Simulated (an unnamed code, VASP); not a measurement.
**Two plane-wave programs on Si**

Contents of INCAR:

```
SYSTEM = Si
ALGO     = Normal         ! electronic algorithm
EDIFF    = 1E-6           ! SCF threshold, eV
ENCUT    = 520            ! plane-wave cutoff, eV
GGA      = PE             ! functional
ISIF     = 2              ! what is computed and relaxed
ISMEAR   = 0              ! smearing method
LASPH    = .True.         ! aspherical terms in the spheres
LCHARG   = .True.         ! write CHGCAR
LELF     = .True.         ! ELF
LREAL    = .False.        ! projectors in reciprocal space
LVHAR    = .True.       
LWAVE    = .False.        ! write WAVECAR
NBANDS   = 16             ! bands
NELM     = 80             ! most SCF steps
PREC     = Accurate       ! precision mode
SIGMA    = 0.05           ! smearing width, eV
```

The input KPOINTS:

```
k-points
0
Gamma
  12 12 6
  0 0 0
```

File POSCAR:

```
Si
1.0
    3.6973121707      0.0000000000      0.0000000000
   -1.8486560853      3.2019662655      0.0000000000
    0.0000000000      0.0000000000      6.9051002099
Si
4
Direct
    0.3333333333      0.6666666667      0.0440780254
    0.6666666667      0.3333333333      0.5440780254
    0.3333333333      0.6666666667      0.4559219746
    0.6666666667      0.3333333333      0.9559219746
```

Input for the unnamed code:

```yaml
crystal:
  lattice:
    - [3.6973121707, 0.0, 0.0]
    - [-1.8486560853, 3.2019662655, 0.0]
    - [0.0, 0.0, 6.9051002099]
  atoms:
    - { symbol: Si, position: [0.3333333333, 0.6666666667, 0.0440780254] }
    - { symbol: Si, position: [0.6666666667, 0.3333333333, 0.5440780254] }
    - { symbol: Si, position: [0.3333333333, 0.6666666667, 0.4559219746] }
    - { symbol: Si, position: [0.6666666667, 0.3333333333, 0.9559219746] }
basis:
  ecutwfc: 420
kpoints:
  mp_grid: { grid: [12, 12, 6] }
hamiltonian:
  xc: pbe
  pseudopotentials: { kind: paw, paw: { folder: soft_1 } }
scf:
  occupations: { method: gaussian, width: 0.05 }
output:
  forces: true
  stress: true
  eigenvalues: true
```

Alike in both runs: task single point; functional PBE; k mesh 12 × 12 × 6; occupations gaussian, width 0.05 eV; no spin polarisation.

```csv
,VASP,unnamed code
version,VASP 6.6.1,unnamed code
potentials or method,"VASP PAW PBE potentials, release 64 (Si), cutoff 520 eV","scalar-relativistic, plane waves, PAW"
valence electrons in the cell,16,16
```

```csv
,VASP,unnamed code,unnamed code less VASP
gap on the k mesh at the Fermi level (eV),0.17,0.16,-0.007
least direct gap on the mesh (eV),0.17,0.16,-0.007
pressure (GPa),7.9,7.9,+0.08
"traceless stress, the component that is largest in VASP (GPa)",-17.38,-17.39,-0.010
rms of the force components (eV/Å),1.258,1.261,+0.0037
```

Atom by atom the forces differ by 0.004 eV/Å (rms over components). The functional is the same, so the differences come from potentials, cutoffs and numerics.

Cost of the runs:

- unnamed code: 4.5 s of wall time on 2 threads of an Arm Neoverse N1, started by `dft run input.yaml --threads 2 --pin off --max-ram 4096MiB --backend cpu --events-out ev --progress --plain --runs-dir out`.

Each run was timed once on a host shared with other jobs, which can slow it. A run may also have computed things that aren't shown. The unnamed code was a development build.
